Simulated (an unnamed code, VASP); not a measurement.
# Cross-check of AlP between VASP and the unnamed code

One calculation is typed for both programs; each brings its own data sets and cutoff. How far apart do they land?

Program: the unnamed code. Level of theory: plane waves, with VASP 6.6.1 beside it; band structure at PBE. Results are calculated unless marked as measured.

The database entry behind the starting cell differs from later determinations by our own check (0.1 to 0.3 % short, probably kX units), so it need not match the best structure at ambient conditions.

**1. The structure**

The structure is cubic, space group F-43m (No. 216). The conventional cell has a = 5.451 Å, b = 5.451 Å, c = 5.451 Å, α = 90.00°, β = 90.00°, γ = 90.00°. P has 4 Al at 2.36 Å nearest. Al has 4 P at 2.36 Å nearest. Farther neighbours are not listed.

**2. The unnamed code: band structure, PBE**

The unnamed code runs on its default PAW (the set named soft_2) files.

The same path points are solved in both programs, so levels can be compared one by one.

input.yaml reads:

```yaml
crystal:
  lattice:
    - [0.0, 2.7255, 2.7255]
    - [2.7255, 0.0, 2.7255]
    - [2.7255, 2.7255, 0.0]
  atoms:
    - { symbol: P, position: [0.75, 0.75, 0.75] }
    - { symbol: Al, position: [0.0, 0.0, 0.0] }
hamiltonian:
  xc: pbe
  pseudopotentials: { kind: paw }
kpoints:
  mp_grid: { grid: [4, 4, 4] }
  band_path:
    path:
      - [0.0, 0.0, 0.0]
      - [0.18182, 0.0, 0.18182]
      - [0.36364, 0.0, 0.36364]
      - [0.5, 0.0, 0.5]
      - [0.5, 0.09091, 0.59091]
      - [0.5, 0.18182, 0.68182]
      - [0.5, 0.25, 0.75]
      - [0.45455, 0.29545, 0.75]
      - [0.40909, 0.34091, 0.75]
      - [0.375, 0.375, 0.75]
      - [0.20455, 0.20455, 0.40909]
      - [0.06818, 0.06818, 0.13636]
      - [0.04545, 0.04545, 0.04545]
      - [0.22727, 0.22727, 0.22727]
      - [0.40909, 0.40909, 0.40909]
      - [0.51136, 0.47727, 0.51136]
      - [0.55682, 0.38636, 0.55682]
      - [0.60227, 0.29545, 0.60227]
      - [0.61364, 0.25, 0.63636]
      - [0.56818, 0.25, 0.68182]
      - [0.51136, 0.25, 0.73864]
      - [0.5, 0.29545, 0.70455]
      - [0.5, 0.38636, 0.61364]
      - [0.5, 0.47727, 0.52273]
      - [0.47727, 0.47727, 0.54545]
      - [0.43182, 0.43182, 0.63636]
      - [0.38636, 0.38636, 0.72727]
      - [0.60227, 0.20455, 0.60227]
      - [0.55682, 0.11364, 0.55682]
      - [0.5, 0.0, 0.5]
    npoints: 1
scf:
  occupations: { method: gaussian, width: 0.01 }
  n_extra_bands: 7
output:
  forces: true
  stress: true
  eigenvalues: true
```

Started as:

```sh
$ dft run input.yaml --threads 2 --pin off --max-ram 4608MiB --backend cpu --events-out ev --progress --plain --runs-dir out
```

Numbers of over 12 decimals in the logs are rounded to 6 here.

The log of the run:

```text
scf.n_extra_bands = 7 over 4 filled bands (N_el = 8.0): the run solves 11 bands
Engine: dft, aarch64-unknown-linux-gnu
Pseudopotentials: kind: paw
Pseudopotential: P, paw, valence charge 5, recommended cutoff 420 eV (normal), P.paw
Pseudopotential: Al, paw, valence charge 3, recommended cutoff 420 eV (normal), Al.paw
Functional definition: PBE
  parameter kappa = 0.804
  parameter beta = 0.066725
  exchange = pbe_x(kappa = kappa, mu = beta*pi^2/3)
  correlation = pbe_c(beta = beta)
Crystal: 2 atoms, lattice volume = 40.492 Å³
Basis set: ecut = 420 eV, 749 PW (Γ), exchange–correlation on 54×54×54 points (8 copies of the dense FFT grid, shifted against one another)
Bands: 11, of which v1, the nominal top of the filled ones, is band 4 counted from 1 (3 counted from 0)
Symmetry: 24 space group operations
Space group: F-43m (ITA 216), of the structure as read, at distance tolerance 3.4e-5 Å
k-points: 8 of 64 (time reversal used)
Non-local potential: P, projectors of the file, l = 0: 2, l = 1: 2, l = 2: 2
Non-local potential: Al, projectors of the file, l = 0: 2, l = 1: 2, l = 2: 1
PAW form: soft (Blöchl's): semilocal exchange-correlation on the pseudo side does not see the compensation charge
PAW one-centre angular grid: P, 110 points (default); XC on 64 Gauss nodes
PAW one-centre angular grid: Al, 110 points (default); XC on 64 Gauss nodes
Initial density: superposition of atomic densities (neutral atoms: chi_scale 0, normalization atom), corrected by the library's trained network
Initial wavefunctions: pseudopotential atomic-orbital guess
Functional: x = pbe(κ = 0.804, μ = 0.219515), c = pbe(β = 0.066725)
SCF iter   1: F=—  HF=-1294.336675 eV  |F-HF|=—  |Δ(HF+E_count)|=         —  Δρ=7.64e-4  dr2=2.80e-4  ethr=1.77e-3  ⟨swp⟩=6.5  Hψ=761  notcnv=0
preconditioner: auto → none  [insulator: Δε(μ)=1.557 eV  Ē_g=12.369 eV  σ=0.010 eV  W_gap=1.00  n_scr=8 (ndim 8)  ℏωp=16.5 eV  f_vac=0.000  D(μ)=0.00/eV (n_scr^D=0)  ε∞_Penn≈2.8]
SCF iter   2: F=—  HF=-1294.336741 eV  |F-HF|=—  |Δ(HF+E_count)|=   6.61e-5  Δρ=4.22e-4  dr2=5.60e-5  ethr=3.50e-6  ⟨swp⟩=3.0  Hψ=231  notcnv=0  defer=19
SCF iter   3: F=—  HF=-1294.336758 eV  |F-HF|=—  |Δ(HF+E_count)|=   1.76e-5  Δρ=1.71e-4  dr2=6.43e-6  ethr=6.99e-7  ⟨swp⟩=2.1  Hψ=96  notcnv=0  defer=19
SCF iter   4: F=—  HF=-1294.336766 eV  |F-HF|=—  |Δ(HF+E_count)|=   7.87e-6  Δρ=3.38e-5  dr2=6.02e-7  ethr=8.04e-8  ⟨swp⟩=2.0  Hψ=97  notcnv=0  defer=19
iter 5 did not close the SCF: its close was put off for the readings that it lacked (scf_convergence_deferred on its scf_iter line)
SCF iter   5: F=-1294.336766 eV  HF=-1294.336766 eV  |F-HF|=8.14e-9  |Δ(HF+E_count)|=   1.50e-7  Δρ=4.76e-6  dr2=5.41e-9  ethr=7.52e-9  ⟨swp⟩=2.9  Hψ=104  notcnv=0  defer=19
SCF iter   6: F=-1294.336766 eV  HF=-1294.336766 eV  |F-HF|=1.91e-10  |Δ(HF+E_count)|=   8.84e-9  Δρ=5.13e-7  dr2=5.98e-11  ethr=6.77e-11  ⟨swp⟩=6.5  Hψ=476  notcnv=0
SCF 1 converged in 6 iterations: F = -1294.336766 eV  dr2 = 5.98e-11
  greatest PAW one-centre occupation: 0.777 electrons in one spin orbital (limit 2), on the P atom at site 0 (counted from 0), in its partial waves of l = 0
NSCF: frozen V_eff on 30 k-points
SCF converged after 6 iterations
Free energy (F): -1294.336766 eV
Harris-Foulkes:  -1294.336766 eV  (|F-HF|=1.91e-10)
Internal energy: -1294.336766 eV  (E = F + TS)
E sigma→0 (E₀):  -1294.336766 eV
Fermi energy:    5.904908 eV
--- Per-component energies (eV) ---
  E_band       = 5.474896
  E_kinetic    = 94.519181
  E_local      = -82.284783  (includes V_loc(G=0)·N_el)
  E_nonlocal   = 44.663724
  E_hartree    = 25.168629
  E_xc         = -101.780545
  E_vxc        = -90.369806  (∫ρ·V_xc dr)
  E_paw        = -1036.949059  (= ΣΔE_a)
  E_vpaw       = -11.390645  (= ΣTr[D̂ρ^β])
  E_aug_tail   = 0.000001  (compensation charges beyond the density's cutoff)
  E_ewald      = -237.673915
  E_smearing   = -0.000000  (= −TS)
  E_closure    = 0.000000  (closes the sum)
  Σ components = -1294.336766   (vs F -1294.336766, Δ=0.00e0)
--- Forces (eV/Å), atoms counted from 1 ---
  atom   1  P      0.00000000    -0.00000000     0.00000000
  atom   2  Al    -0.00000000     0.00000000    -0.00000000
  max |Σ_I F_I| component: 1.85e-17 eV/Å
--- Stress (GPa, compression-positive) ---
        3.155276      -0.000000      -0.000000
       -0.000000       3.155276       0.000000
       -0.000000       0.000000       3.155276
  P = ⅓ Tr σ = 3.1553 GPa (31.553 kbar)
--- Band table (eV; the first three rows and the last of 8) ---
  k-point 0: bands = [-6.4021, 5.1312, 5.1312, 5.1312, 8.4755, 9.6767, 9.6767, 9.6767, ... 3 higher]
  k-point 1: bands = [-5.7393, 1.9427, 4.6856, 4.6856, 8.4659, 10.2634, 10.2634, 12.0938, ... 3 higher]
  k-point 2: bands = [-4.7053, -0.4309, 4.3633, 4.3633, 7.9513, 9.9233, 9.9233, 13.4031, ... 3 higher]
  k-point 7: bands = [-3.9830, 0.1871, 1.9340, 2.2932, 9.4373, 11.0814, 11.2537, 11.5045, ... 3 higher]
```

It took 0.96 s on 2 threads of Arm Neoverse V2, shared host; peak memory 0.26 GiB.

Reading the cycles: dr2 is the Hartree energy of the density residual (eV), the measure of convergence; HF is the Harris–Foulkes estimate of the energy, which meets the free energy F at convergence.

**3. VASP: band structure, PBE**

The same cell, functional, mesh and smearing now go to VASP, with its own data sets and cutoff.

Lines of VASP's logs that name or quote its potential files are left out.

INCAR reads:

```
SYSTEM = AlP
PREC = Accurate
ENCUT = 390
EDIFF = 1E-08
NELM = 100
ISMEAR = 0
SIGMA = 0.01
LREAL = .FALSE.
ALGO = Normal
GGA = PE
NBANDS = 10
LORBIT = 11
LWAVE = .TRUE.
LCHARG = .FALSE.
KPAR = 8
```

POSCAR reads:

```
AlP
1.0
    0.0000000000      2.7255000000      2.7255000000
    2.7255000000      0.0000000000      2.7255000000
    2.7255000000      2.7255000000      0.0000000000
P Al
1 1
Direct
    0.7500000000      0.7500000000      0.7500000000
    0.0000000000      0.0000000000      0.0000000000
```

KPOINTS reads:

```
Automatic mesh
0
Gamma
4 4 4
0 0 0
```

KPOINTS_OPT reads:

```
Line mode
12
Line-mode
Reciprocal
  0.00000000   0.00000000   0.00000000 GAMMA
  0.50000000   0.00000000   0.50000000 X

  0.50000000   0.00000000   0.50000000 X
  0.50000000   0.25000000   0.75000000 W

  0.50000000   0.25000000   0.75000000 W
  0.37500000   0.37500000   0.75000000 K

  0.37500000   0.37500000   0.75000000 K
  0.00000000   0.00000000   0.00000000 GAMMA

  0.00000000   0.00000000   0.00000000 GAMMA
  0.50000000   0.50000000   0.50000000 L

  0.50000000   0.50000000   0.50000000 L
  0.62500000   0.25000000   0.62500000 U

  0.62500000   0.25000000   0.62500000 U
  0.50000000   0.25000000   0.75000000 W

  0.50000000   0.25000000   0.75000000 W
  0.50000000   0.50000000   0.50000000 L

  0.50000000   0.50000000   0.50000000 L
  0.37500000   0.37500000   0.75000000 K

  0.62500000   0.25000000   0.62500000 U
  0.50000000   0.00000000   0.50000000 X
```

Potentials, in the order of the species: P_GW and Al_GW (PBE family, release 64).

Started as:

```sh
$ mpirun -np 8 vasp_std
```

The log of the run:

```text
[banner, memory and clock lines left out]
running    8 mpi-ranks, on    1 nodes
 distrk:  each k-point on    1 cores,    8 groups
 distr:  one band on    1 cores,    1 groups

 POSCAR found type information on POSCAR P Al
 POSCAR found :  2 types and       2 ions
|                                                                             |
|           W    W    AA    RRRRR   N    N  II  N    N   GGGG   !!!           |
|           W    W   A  A   R    R  NN   N  II  NN   N  G    G  !!!           |
|           W    W  A    A  R    R  N N  N  II  N N  N  G       !!!           |
|           W WW W  AAAAAA  RRRRR   N  N N  II  N  N N  G  GGG   !            |
|           WW  WW  A    A  R   R   N   NN  II  N   NN  G    G                |
|           W    W  A    A  R    R  N    N  II  N    N   GGGG   !!!           |
|                                                                             |
|     For optimal performance we recommend to set                             |
|       NCORE = 2 up to number-of-cores-per-socket                            |
|     NCORE specifies how many cores store one orbital (NPAR=cpu/NCORE).      |
|     This setting can greatly improve the performance of VASP for DFT.       |
|     The default, NCORE=1 might be grossly inefficient on modern             |
|     multi-core architectures or massively parallel machines. Do your        |
|     Unfortunately you need to use the default for GW and RPA                |
|     calculations (for HF NCORE is supported but not extensively tested      |
|     yet).                                                                   |
|                                                                             |

 LDA part: xc-table for (Slater+PW92), standard interpolation
 POSCAR, INCAR and KPOINTS ok, starting setup
 FFT: planning ... GRIDC
 FFT: planning ... GRID_SOFT
 FFT: planning ... GRID
 WAVECAR not read
 entering main loop
       N       E                     dE             d eps       ncg     rms          rms(c)
DAV:   1     0.147341585700E+02    0.14734E+02   -0.36176E+03   160   0.579E+02
DAV:   2    -0.972401158329E+01   -0.24458E+02   -0.23176E+02   266   0.120E+02
DAV:   3    -0.106412176111E+02   -0.91721E+00   -0.91440E+00   196   0.185E+01
DAV:   4    -0.106574000980E+02   -0.16182E-01   -0.16181E-01   242   0.373E+00
DAV:   5    -0.106575736965E+02   -0.17360E-03   -0.17360E-03   216   0.272E-01    0.326E+00
DAV:   6    -0.103238972609E+02    0.33368E+00   -0.68092E-01   194   0.337E+00    0.171E+00
DAV:   7    -0.102745954419E+02    0.49302E-01   -0.24363E-01   226   0.224E+00    0.613E-01
DAV:   8    -0.102750625997E+02   -0.46716E-03   -0.16216E-02   196   0.739E-01    0.690E-02
DAV:   9    -0.102752530818E+02   -0.19048E-03   -0.10297E-03   208   0.213E-01    0.324E-02
DAV:  10    -0.102753553166E+02   -0.10223E-03   -0.13937E-04   208   0.714E-02    0.804E-03
DAV:  11    -0.102753625299E+02   -0.72133E-05   -0.39914E-05   190   0.332E-02    0.547E-03
DAV:  12    -0.102753625022E+02    0.27675E-07   -0.63305E-06   206   0.129E-02    0.342E-04
DAV:  13    -0.102753624762E+02    0.26064E-07   -0.27502E-07   236   0.372E-03    0.238E-04
DAV:  14    -0.102753624197E+02    0.56472E-07   -0.12852E-08   214   0.703E-04    0.802E-05
DAV:  15    -0.102753624074E+02    0.12265E-07   -0.10143E-09   114   0.196E-04    0.267E-05
DAV:  16    -0.102753624089E+02   -0.14706E-08   -0.33196E-10   122   0.122E-04
   1 F= -.10275362E+02 E0= -.10275362E+02  d E =-.120673E-61
 Start KPOINTS_OPT (optional k-point list driver)
k-point batch [1-8\120]
       N       E                     dE             ncg
DAV:   1     0.236658048510E+03   -0.35600E+03      160
DAV:   2     0.321623370433E+02   -0.20450E+03      262
DAV:   3     0.246218812799E+02   -0.75405E+01      208
DAV:   4     0.245125161625E+02   -0.10937E+00      244
DAV:   5     0.245119158213E+02   -0.60034E-03      190
DAV:   6     0.245119002662E+02   -0.15555E-04      234
DAV:   7     0.245118999702E+02   -0.29599E-06      190
DAV:   8     0.245118999656E+02   -0.46033E-08      166
[...]
k-point batch [113-120\120]
       N       E                     dE             ncg
DAV:   1     0.965217182873E+02   -0.20621E+04      160
DAV:   2    -0.459610560419E+02   -0.14248E+03      264
DAV:   3    -0.511195072561E+02   -0.51585E+01      240
DAV:   4    -0.512095642054E+02   -0.90057E-01      314
DAV:   5    -0.512096255619E+02   -0.61357E-04      232
DAV:   6    -0.512096262846E+02   -0.72262E-06      300
DAV:   7    -0.512096262857E+02   -0.11038E-08      240
 writing wavefunctions
```

OUTCAR, selected parts (step 3):

```text
ion  position               nearest neighbor table
   1  0.750  0.750  0.750-   2 2.36   2 2.36   2 2.36   2 2.36
   2  0.000  0.000  0.000-   1 2.36   1 2.36   1 2.36   1 2.36

  LATTYP: Found a face centered cubic cell.
 ALAT       =     5.4510000000

 Subroutine GETGRP returns: Found 24 space group operations
 (whereof 24 operations were pure point group operations)

The static configuration has the point symmetry T_d .

 Found      8 irreducible k-points:

   k-points           NKPTS =      8   k-points in BZ     NKDIM =      8   number of bands    NBANDS=     10

   dimension x,y,z NGX =    28 NGY =   28 NGZ =   28
   dimension x,y,z NGXF=    56 NGYF=   56 NGZF=   56

   ENCUT  =  390.0 eV  28.66 Ry    5.35 a.u.   6.21  6.21  6.21*2*pi/ulx,y,z

   NELECT =       8.0000    total number of electrons

 k-points in reciprocal lattice and weights: Automatic mesh
   0.00000000  0.00000000  0.00000000       0.016
   0.25000000  0.00000000  0.00000000       0.125
   0.50000000  0.00000000  0.00000000       0.062
   0.25000000  0.25000000  0.00000000       0.094
   0.50000000  0.25000000  0.00000000       0.375
  -0.25000000  0.25000000  0.00000000       0.188
   0.50000000  0.50000000  0.00000000       0.047
  -0.25000000  0.50000000  0.25000000       0.094

 average (electrostatic) potential at core
       1 -74.3018       2 -53.0411

 E-fermi :   4.0605

 k-point     1 :       0.0000    0.0000    0.0000
  band No.  band energies     occupation
      1      -7.5960      2.00000
      2       3.9446      2.00000
      3       3.9446      2.00000
      4       3.9446      2.00000
      5       7.2824      0.00000
      6       8.4873      0.00000
      7       8.4873      0.00000
      8       8.4873      0.00000
      9      12.7430      0.00000
    ...

 k-point     2 :       0.2500    0.0000    0.0000
  band No.  band energies     occupation
      1      -6.9329      2.00000
      2       0.7525      2.00000
      3       3.4976      2.00000
      4       3.4976      2.00000
      5       7.2756      0.00000
      6       9.0773      0.00000
      7       9.0773      0.00000
      8      10.9048      0.00000
      9      12.2412      0.00000
    ...

 k-point     3 :       0.5000    0.0000    0.0000
  band No.  band energies     occupation
      1      -5.8983      2.00000
      2      -1.6228      2.00000
      3       3.1745      2.00000
      4       3.1745      2.00000
      5       6.7616      0.00000
      6       8.7397      0.00000
      7       8.7397      0.00000
      8      12.2214      0.00000
      9      15.4247      0.00000
    ...

  Total        0.7640089      0.7640089      0.7640089     -0.0000000     -0.0000000      0.0000000
  in kB       30.2301607     30.2301607     30.2301607     -0.0000000     -0.0000000      0.0000000
  external PRESSURE =      30.2301607 kB  Pullay stress =       0.0000000 kB

  energy-cutoff  :      390.00
  volume of cell :       40.49
      direct lattice vectors                 reciprocal lattice vectors
     0.000000000  2.725500000  2.725500000    -0.183452578  0.183452578  0.183452578
     2.725500000  0.000000000  2.725500000     0.183452578 -0.183452578  0.183452578
     2.725500000  2.725500000  0.000000000     0.183452578  0.183452578 -0.183452578

 POSITION                                       TOTAL-FORCE (eV/Angst)
 -----------------------------------------------------------------------------------
      4.08825      4.08825      4.08825         0.000000      0.000000      0.000000
      0.00000      0.00000      0.00000        -0.000000     -0.000000     -0.000000
 -----------------------------------------------------------------------------------
    total drift:                                0.000000      0.000000      0.000000

  FREE ENERGIE OF THE ION-ELECTRON SYSTEM (eV)
  ---------------------------------------------------
  free  energy   TOTEN  =       -10.2753624089 eV

  energy  without entropy=      -10.2753624089  energy(sigma->0) =      -10.27536241

 total charge
# of ion       s       p       d       tot
------------------------------------------
    1        1.099   1.826   0.034   2.959
    2        0.462   0.487   0.086   1.035
--------------------------------------------------
tot          1.562   2.313   0.120   3.994

[... 3 further parts left out ...]
```

The run ends at a pressure of 3.02 GPa.

**4. Differences**

Known differences besides the PAW data sets themselves: the cutoff is 420 eV in the unnamed code and 390 eV in VASP; VASP leaves aspherical gradient terms in its spheres out (LASPH is not set), the unnamed code keeps them. Total energies have different zeros and are not compared.

The two programs side by side:

```csv
quantity,unnamed code,VASP,difference
gap over the path points (eV),1.547,1.548,0.000
```

Levels at points of the path, from each program's valence-band top (eV; 3 filled, then empty):

```csv
k (reciprocal lattice),unnamed code,VASP
0.000 0.000 0.000,0.00 0.00 0.00 3.34 4.55 4.55,0.00 0.00 0.00 3.34 4.54 4.54
0.182 0.000 0.182,-1.92 -0.85 -0.85 3.44 4.70 6.06,-1.92 -0.86 -0.86 3.44 4.70 6.06
0.364 0.000 0.364,-4.40 -1.86 -1.86 2.00 2.92 8.97,-4.41 -1.87 -1.87 2.00 2.92 8.98
0.500 0.000 0.500,-5.34 -2.12 -2.12 1.55 2.45 11.09,-5.34 -2.12 -2.12 1.55 2.45 11.10
0.500 0.091 0.591,-5.25 -2.45 -2.37 2.16 3.08 9.49,-5.25 -2.45 -2.37 2.16 3.08 9.50
0.500 0.182 0.682,-5.03 -3.01 -2.74 3.55 4.59 7.31,-5.04 -3.02 -2.74 3.55 4.59 7.32
0.500 0.250 0.750,-4.94 -3.20 -2.84 4.31 5.95 6.12,-4.95 -3.20 -2.84 4.31 5.95 6.13
0.455 0.295 0.750,-4.98 -3.30 -2.51 3.70 5.31 6.90,-4.98 -3.30 -2.51 3.70 5.31 6.90
0.409 0.341 0.750,-5.03 -3.42 -1.94 2.71 5.14 7.87,-5.04 -3.42 -1.94 2.71 5.14 7.87
0.375 0.375 0.750,-5.05 -3.45 -1.75 2.41 5.11 8.46,-5.06 -3.45 -1.75 2.41 5.11 8.46
```

Among the levels compared (up to four filled and three empty ones at each point), filled levels agree within 5 meV and empty ones within 9 meV.

**5. Outcome**

```
difference in gap over the path points (band structure, PBE) : -5.0e-4 eV
```

**Reading.** The difference in gap over the path points is -5.0e-4 eV (band structure, PBE), within the 0.08 eV picked in this series as the mark of a large difference. How closely two codes agree says nothing of how well the functional describes the real material.

[Lines on the potential files, build, host, timing and source positions are cut from VASP's logs without a mark.]

[Logs are printed without paths, hosts, clocks, repeated set-up lines and the standing remarks that a program may print on its own settings, such as how far it seeks lower states.]

[Hosts, paths, dates, database ids (printed as entryN), source tags and the programs' standing remarks are cut or masked in the printed files.]
